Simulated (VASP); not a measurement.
# SnTe: structure and properties in VASP, part 2 of 4

Aim: relax SnTe, then compute properties on the relaxed cell. The start is a cell from a database of measured crystal structures.

VASP 6.6.1, plane waves and PAW; the level of theory is named at each step.

So far, gap on the k-mesh (eV): step 3 (full relaxation (PBE + D3(BJ))) 0.662. The relaxed cell has a = 6.302 Å (conventional setting).

The database entry behind the starting cell differs from later determinations by our own check (about 0.3 % short), so it need not match the best structure at ambient conditions.

## 5. Bands along the symmetry lines (PBE + D3(BJ))

Level of this step: PBE with D3(BJ); plane waves and PAW (Sn_d, Te) (VASP).

The mesh alone shows little of the dispersion and can miss band extrema, so KPOINTS_OPT adds a path through the symmetry points after the self-consistent cycle.

INCAR reads:

```
SYSTEM = SnTe
PREC = Accurate
ENCUT = 400
EDIFF = 1E-06
NELM = 100
ISMEAR = 0
SIGMA = 0.05
LREAL = .FALSE.
ALGO = Normal
GGA = PE
IVDW = 12
NBANDS = 22
LORBIT = 11
LWAVE = .FALSE.
LCHARG = .FALSE.
KPAR = 2
```

POSCAR reads:

```
SnTe
1.0
    0.0000000000      3.1508500000      3.1508500000
    3.1508500000      0.0000000000      3.1508500000
    3.1508500000      3.1508500000      0.0000000000
Sn Te
1 1
Direct
    0.0000000000      0.0000000000      0.0000000000
    0.5000000000      0.5000000000      0.5000000000
```

KPOINTS reads:

```
Automatic mesh
0
Gamma
7 7 7
0 0 0
```

KPOINTS_OPT reads:

```
Line mode
16
Line-mode
Reciprocal
  0.00000000   0.00000000   0.00000000 GAMMA
  0.50000000   0.00000000   0.50000000 X

  0.50000000   0.00000000   0.50000000 X
  0.50000000   0.25000000   0.75000000 W

  0.50000000   0.25000000   0.75000000 W
  0.37500000   0.37500000   0.75000000 K

  0.37500000   0.37500000   0.75000000 K
  0.00000000   0.00000000   0.00000000 GAMMA

  0.00000000   0.00000000   0.00000000 GAMMA
  0.50000000   0.50000000   0.50000000 L

  0.50000000   0.50000000   0.50000000 L
  0.62500000   0.25000000   0.62500000 U

  0.62500000   0.25000000   0.62500000 U
  0.50000000   0.25000000   0.75000000 W

  0.50000000   0.25000000   0.75000000 W
  0.50000000   0.50000000   0.50000000 L

  0.50000000   0.50000000   0.50000000 L
  0.37500000   0.37500000   0.75000000 K

  0.62500000   0.25000000   0.62500000 U
  0.50000000   0.00000000   0.50000000 X
```

The projector-augmented-wave data sets are Sn_d and Te (PBE family, release 64).

Run with:

```
$ mpirun -np 2 vasp_std
```

The program printed:

```text
[... set-up lines as in an earlier step ...]
 entering main loop
       N       E                     dE             d eps       ncg     rms          rms(c)
DAV:   1     0.130766537258E+03    0.13077E+03   -0.78080E+03   932   0.872E+02
DAV:   2     0.569624661960E+01   -0.12507E+03   -0.11951E+03   924   0.283E+02
DAV:   3    -0.719439938210E+01   -0.12891E+02   -0.12810E+02  1074   0.741E+01
DAV:   4    -0.758279190803E+01   -0.38839E+00   -0.38822E+00  1030   0.135E+01
DAV:   5    -0.759569159237E+01   -0.12900E-01   -0.12899E-01  1158   0.249E+00    0.471E+00
DAV:   6    -0.754540362005E+01    0.50288E-01   -0.93692E-02  1248   0.173E+00    0.295E+00
DAV:   7    -0.754689046862E+01   -0.14868E-02   -0.44487E-02  1102   0.847E-01    0.839E-01
DAV:   8    -0.754712132981E+01   -0.23086E-03   -0.63968E-03  1184   0.541E-01    0.183E-01
DAV:   9    -0.754717437097E+01   -0.53041E-04   -0.60468E-04  1306   0.208E-01    0.761E-02
DAV:  10    -0.754717355722E+01    0.81375E-06   -0.13685E-04  1052   0.804E-02    0.148E-02
DAV:  11    -0.754717628747E+01   -0.27303E-05   -0.25410E-05  1156   0.319E-02    0.159E-02
DAV:  12    -0.754717605274E+01    0.23472E-06   -0.97404E-07   780   0.539E-03
   1 F= -.83490093E+01 E0= -.83490093E+01  d E =-.131026E-15
 Start KPOINTS_OPT (optional k-point list driver)
k-point batch [1-20\160]
       N       E                     dE             ncg
DAV:   1     0.253901272974E+03   -0.63389E+04      944
DAV:   2    -0.241608438103E+04   -0.26700E+04      984
DAV:   3    -0.269656051854E+04   -0.28048E+03     1026
DAV:   4    -0.270480557813E+04   -0.82451E+01     1082
DAV:   5    -0.270508764108E+04   -0.28206E+00     1132
DAV:   6    -0.270509646702E+04   -0.88259E-02     1210
DAV:   7    -0.270509660914E+04   -0.14212E-03     1224
DAV:   8    -0.270509661115E+04   -0.20175E-05      976
DAV:   9    -0.270509661127E+04   -0.11918E-06      716
[...]
k-point batch [141-160\160]
       N       E                     dE             ncg
DAV:   1     0.607224743800E+02   -0.11241E+05      952
DAV:   2    -0.252262050786E+04   -0.25833E+04      936
DAV:   3    -0.279820240043E+04   -0.27558E+03     1070
DAV:   4    -0.280618756889E+04   -0.79852E+01     1128
DAV:   5    -0.280644380495E+04   -0.25624E+00     1096
DAV:   6    -0.280645081148E+04   -0.70065E-02     1186
DAV:   7    -0.280645111991E+04   -0.30843E-03     1236
DAV:   8    -0.280645112227E+04   -0.23567E-05      974
DAV:   9    -0.280645112234E+04   -0.73285E-07      706
```

It took 24 s on 2 MPI ranks of Intel Xeon 6975P-C (Granite Rapids), shared host; peak memory 0.36 GiB.

Parts of OUTCAR (step 5):

```text
   k-points           NKPTS =     20   k-points in BZ     NKDIM =     20   number of bands    NBANDS=     22

   NELECT =      20.0000    total number of electrons

 E-fermi :   6.9840

 k-point     1 :       0.0000    0.0000    0.0000
  band No.  band energies     occupation
    ...
      6      -5.8511      2.00000
      7       2.2780      2.00000
      8       4.8091      2.00000
      9       4.8091      2.00000
     10       4.8091      2.00000
     11      10.3069      0.00000
     12      10.3069      0.00000
     13      10.3069      0.00000
     14      11.7060      0.00000
     15      11.7060      0.00000
    ...

 Edisp (eV)   -0.80183

  Total       0.02235     0.02235     0.02235    -0.00000    -0.00000     0.00000
  in kB       0.57244     0.57244     0.57244    -0.00000    -0.00000     0.00000
  external pressure =        0.57 kB  Pullay stress =        0.00 kB

 POSITION                                       TOTAL-FORCE (eV/Angst)
 -----------------------------------------------------------------------------------
      0.00000      0.00000      0.00000        -0.000000      0.000000     -0.000000
      3.15085      3.15085      3.15085         0.000000     -0.000000      0.000000
 -----------------------------------------------------------------------------------
    total drift:                               -0.000000      0.000000      0.000000

  FREE ENERGIE OF THE ION-ELECTRON SYSTEM (eV)
  ---------------------------------------------------
  free  energy   TOTEN  =        -8.3490093487 eV

  energy  without entropy=       -8.3490093487  energy(sigma->0) =       -8.34900935

[... 8 parts as in an earlier step ...]

[... 8 further parts left out ...]
```

Spin-orbit coupling is off here; with elements this heavy it splits and shifts levels by tenths of an eV or more. Beside the point of the least direct gap the conduction band falls away, a mark of inverted bands. Without spin-orbit coupling such bands can cross within one step of the path, so this gap is not established and may be zero.

Numbers from this step:

```yaml
bands: 22
fermi_energy: 6.984 eV
pressure: 0.05724 GPa
least_gap_on_mesh_and_path: 0.05880 eV
least_direct_gap_on_mesh_and_path: 0.09540 eV
valence_top_at_k: 0.5, 0.5, 0.5
conduction_bottom_at_k: 0.5083, 0.4833, 0.5083
least_direct_gap_at_k: 0.5, 0.5, 0.5
```

Electronic bands along the path, in eV, zero at the valence-band top; v1 is the highest filled band, c1 the lowest empty one:

```
          point     v4     v3     v2     v1    c1    c2    c3    c4
              Γ  -4.69  -2.16  -2.16  -2.16  3.34  3.34  3.34  4.74
0.53 of the way  -6.45  -3.15  -3.15  -2.38  2.37  2.88  3.95  3.95
              X  -6.48  -5.59  -3.76  -3.76  2.16  4.92  4.92  6.38
0.47 of the way  -6.96  -5.42  -4.09  -2.72  2.83  3.20  5.14  5.98
              W  -7.38  -4.84  -4.84  -0.84  0.84  4.60  4.60  6.06
0.53 of the way  -7.41  -5.12  -4.12  -1.73  1.77  3.79  4.96  5.35
              K  -7.44  -5.19  -3.26  -2.73  3.01  3.07  4.18  5.55
0.47 of the way  -7.12  -3.57  -1.66  -0.35  0.57  0.68  3.70  5.32
              Γ  -4.69  -2.16  -2.16  -2.16  3.34  3.34  3.34  4.74
0.53 of the way  -6.85  -2.04  -2.04  -0.89  1.42  1.42  1.50  5.24
              L  -8.35  -1.82  -1.82   0.00  0.10  0.36  0.36  7.77
0.47 of the way  -8.10  -3.56  -2.46  -1.57  1.34  1.46  3.12  6.09
              U  -7.44  -5.19  -3.26  -2.73  3.01  3.07  4.18  5.55
0.53 of the way  -7.41  -5.09  -4.24  -1.57  1.60  3.87  5.13  5.28
              W  -7.38  -4.84  -4.84  -0.84  0.84  4.60  4.60  6.06
0.47 of the way  -7.93  -3.91  -3.55  -0.95  0.53  3.14  3.77  5.91
              L  -8.35  -1.82  -1.82   0.00  0.10  0.36  0.36  7.77
0.53 of the way  -8.03  -3.86  -2.59  -1.76  1.56  1.72  3.55  5.79
              K  -7.44  -5.19  -3.26  -2.73  3.01  3.07  4.18  5.55
      jump to U  -7.44  -5.19  -3.26  -2.73  3.01  3.07  4.18  5.55
0.47 of the way  -6.87  -5.48  -3.61  -3.38  2.61  4.18  4.44  6.11
              X  -6.48  -5.59  -3.76  -3.76  2.16  4.92  4.92  6.38
```

Of the projections kept (Sn, Te), the largest for each band there; the rest of the weight can lie on other orbitals:

```
point       v4       v3       v2       v1       c1       c2       c3       c4
    Γ  Sn 0.65  Te 0.76  Te 0.76  Te 0.76  Sn 0.76  Sn 0.76  Sn 0.76  Te 0.52
    X  Sn 0.90  Te 0.60  Te 0.66  Te 0.66  Sn 0.53  Sn 0.60  Sn 0.60  Te 0.58
    W  Sn 0.92  Te 0.62  Te 0.62  Te 0.75  Sn 0.85  Te 0.78  Te 0.78  Sn 0.72
    K  Sn 0.89  Te 0.61  Te 0.69  Sn 0.51  Sn 0.62  Te 0.60  Sn 0.78  Te 0.64
    Γ  Sn 0.65  Te 0.76  Te 0.76  Te 0.76  Sn 0.76  Sn 0.76  Sn 0.76  Te 0.52
    L  Sn 0.84  Te 0.93  Te 0.93  Sn 0.65  Sn 0.51  Sn 0.91  Sn 0.91  Te 0.73
```

The path lowers the gap by 0.60 eV against the mesh alone, so a band edge lies off the mesh.

## 6. Total and projected DOS (PBE + D3(BJ))

Here the states are counted by energy and projected on the atoms. The mesh is finer than in the run before.

INCAR, as its differences from that of step 5:

```diff
@@ -5,3 +5,3 @@
 NELM = 100
-ISMEAR = 0
+ISMEAR = -5
 SIGMA = 0.05
@@ -16 +16,2 @@
 KPAR = 2
+NEDOS = 2001
```

POSCAR is that of step 5.

KPOINTS reads:

```
Automatic mesh
0
Gamma
11 11 11
0 0 0
```

Run with:

```
$ mpirun -np 2 vasp_std
```

The program printed:

```text
[... set-up lines as in an earlier step ...]
 entering main loop
       N       E                     dE             d eps       ncg     rms          rms(c)
DAV:   1     0.135540717564E+03    0.13554E+03   -0.77079E+03  2616   0.879E+02
DAV:   2     0.649570190719E+01   -0.12905E+03   -0.12369E+03  2632   0.293E+02
DAV:   3    -0.716873133119E+01   -0.13664E+02   -0.13587E+02  2968   0.757E+01
DAV:   4    -0.757870378284E+01   -0.40997E+00   -0.40982E+00  2936   0.138E+01
DAV:   5    -0.759264307603E+01   -0.13939E-01   -0.13939E-01  3314   0.255E+00    0.458E+00
DAV:   6    -0.754131301598E+01    0.51330E-01   -0.94142E-02  3498   0.176E+00    0.283E+00
DAV:   7    -0.754274649646E+01   -0.14335E-02   -0.44419E-02  3060   0.834E-01    0.826E-01
DAV:   8    -0.754314133607E+01   -0.39484E-03   -0.62027E-03  3284   0.541E-01    0.176E-01
DAV:   9    -0.754318264200E+01   -0.41306E-04   -0.55499E-04  3594   0.203E-01    0.689E-02
DAV:  10    -0.754319315084E+01   -0.10509E-04   -0.11737E-04  2932   0.723E-02    0.133E-02
DAV:  11    -0.754319676864E+01   -0.36178E-05   -0.25962E-05  3288   0.342E-02    0.160E-02
DAV:  12    -0.754319645599E+01    0.31265E-06   -0.12077E-06  2488   0.604E-03
   1 F= -.83450298E+01 E0= -.83450298E+01  d E =0.000000E+00
```

Elapsed: 11 s, on 2 MPI ranks; peak memory 0.38 GiB; 20 s of CPU time.

Parts of OUTCAR (step 6):

```text
   k-points           NKPTS =     56   k-points in BZ     NKDIM =     56   number of bands    NBANDS=     22

   NELECT =      20.0000    total number of electrons

 E-fermi :   6.8265

 k-point     1 :       0.0000    0.0000    0.0000
  band No.  band energies     occupation
    ...
      6      -5.8456      2.00000
      7       2.2818      2.00000
      8       4.8137      2.00000
      9       4.8137      2.00000
     10       4.8137      2.00000
     11      10.3093      0.00000
     12      10.3093      0.00000
     13      10.3093      0.00000
     14      11.7085      0.00000
     15      11.7085      0.00000
    ...

 Edisp (eV)   -0.80183

  Total       0.04632     0.04632     0.04632    -0.00000    -0.00000     0.00000
  in kB       1.18634     1.18634     1.18634    -0.00000    -0.00000     0.00000
  external pressure =        1.19 kB  Pullay stress =        0.00 kB

 POSITION                                       TOTAL-FORCE (eV/Angst)
 -----------------------------------------------------------------------------------
      0.00000      0.00000      0.00000         0.000000     -0.000000     -0.000000
      3.15085      3.15085      3.15085        -0.000000      0.000000      0.000000
 -----------------------------------------------------------------------------------
    total drift:                               -0.000000      0.000000      0.000000

  FREE ENERGIE OF THE ION-ELECTRON SYSTEM (eV)
  ---------------------------------------------------
  free  energy   TOTEN  =        -8.3450297520 eV

  energy  without entropy=       -8.3450297520  energy(sigma->0) =       -8.34502975

[... 6 parts as in an earlier step ...]

[... 10 further parts left out ...]
```

This step gave:

| Item | Value |
| --- | --- |
| irreducible k-points | 56 |
| free energy (TOTEN) | -8.345 eV |
| Fermi energy | 6.827 eV |
| pressure | 0.1186 GPa |
| valence top at k | 0.4545, 0, 0 |
| conduction bottom at k | 0.4545, 0, 0 |
| least direct gap at k | 0.4545, 0, 0 |
| gap on the k-mesh | 0.4247 eV |
| least direct gap on the k-mesh | 0.4247 eV |

The density of states has structure finer than the step of the table below, so its rows give means over 1 eV, whole bins alone (the curve runs from -12.0 to 6.97 eV). Peaks (eV: height): total -11.1: 3.25, 1.0: 2.02, 3.4: 2.16, 4.7: 1.91; Te p -7.6: 0.141, -2.0: 0.683, -0.9: 0.554, 3.4: 0.392; Sn p 1.0: 0.751, 3.4: 0.491, 4.6: 0.406, 5.6: 0.319; Sn s -7.6: 0.928, -0.9: 0.248; Te s -11.1: 2.15.

States under -12.0 eV and over 7.0 eV are left out. Density of states against energy, zero at the valence-band top; means over each step; values in states/eV/cell:

```
energy (eV)  total     Te p     Sn p     Sn s     Te s     Te d     Sn d
        -11   1.25  0.00119   0.0182   0.0211    0.795   7.1e-5  0.00717
        -10      0        0        0        0        0        0        0
         -9      0        0        0        0        0        0        0
         -8  0.628   0.0504  0.00257    0.308   0.0152  0.00106   8.8e-4
         -7   1.14   0.0763  0.00746    0.565   0.0773  0.00336  0.00184
         -6  0.200   0.0138  0.00197   0.0896   0.0350   1.3e-4   2.9e-4
         -5  0.435   0.0957   0.0592   0.0245  0.00910   6.6e-4  0.00113
         -4   1.13    0.302    0.162   0.0192  0.00556  0.00295  0.00665
         -3   1.67    0.512    0.217   0.0355   0.0104  0.00541   0.0155
         -2   1.54    0.540    0.149   0.0668   0.0119  0.00630   0.0236
         -1   1.16    0.351   0.1000    0.167   0.0153  0.00917   0.0179
          0  0.114   0.0283   0.0121   0.0193  0.00333  0.00110  0.00147
          1   1.37   0.0986    0.491   0.0170   0.0575   0.0397  0.00901
          2   1.23    0.166    0.375   0.0307   0.0329   0.0357   0.0167
          3   1.64    0.267    0.375   0.0366   0.0196   0.0598   0.0383
          4   1.49    0.274    0.312   0.0205  0.00937   0.0599   0.0409
          5   1.48    0.215    0.310   0.0112  0.00836   0.0637   0.0624
          6   1.12    0.105    0.153  0.00252  0.00404   0.0751   0.0720
```

The gap on this mesh is 0.42 eV, over the 0.06 eV of the band run, since this mesh misses a band edge. In the top eV of the valence band the largest shares in the PAW spheres are Te p 30 %, Sn s 16 % and Sn p 8 %; in the lowest eV of the conduction band, Sn p 36 % and Te p 7 %. The rest lies in smaller channels or between the spheres.

[end of part 2 of 4]

[Lines on the potential files, build, host, timing and source positions are cut from VASP's logs without a mark.]

[Logs are printed without paths, hosts, clocks, repeated set-up lines and the standing remarks that a program may print on its own settings, such as how far it seeks lower states.]

[Hosts, paths, dates, database ids (printed as entryN), source tags and the programs' standing remarks are cut or masked in the printed files.]

[A measured line is paired with the nearest computed mode of its activity, which favours agreement.]

[In band tables of VASP the shares of atoms and orbitals are scaled to a sum of 1 inside the atoms' spheres.]
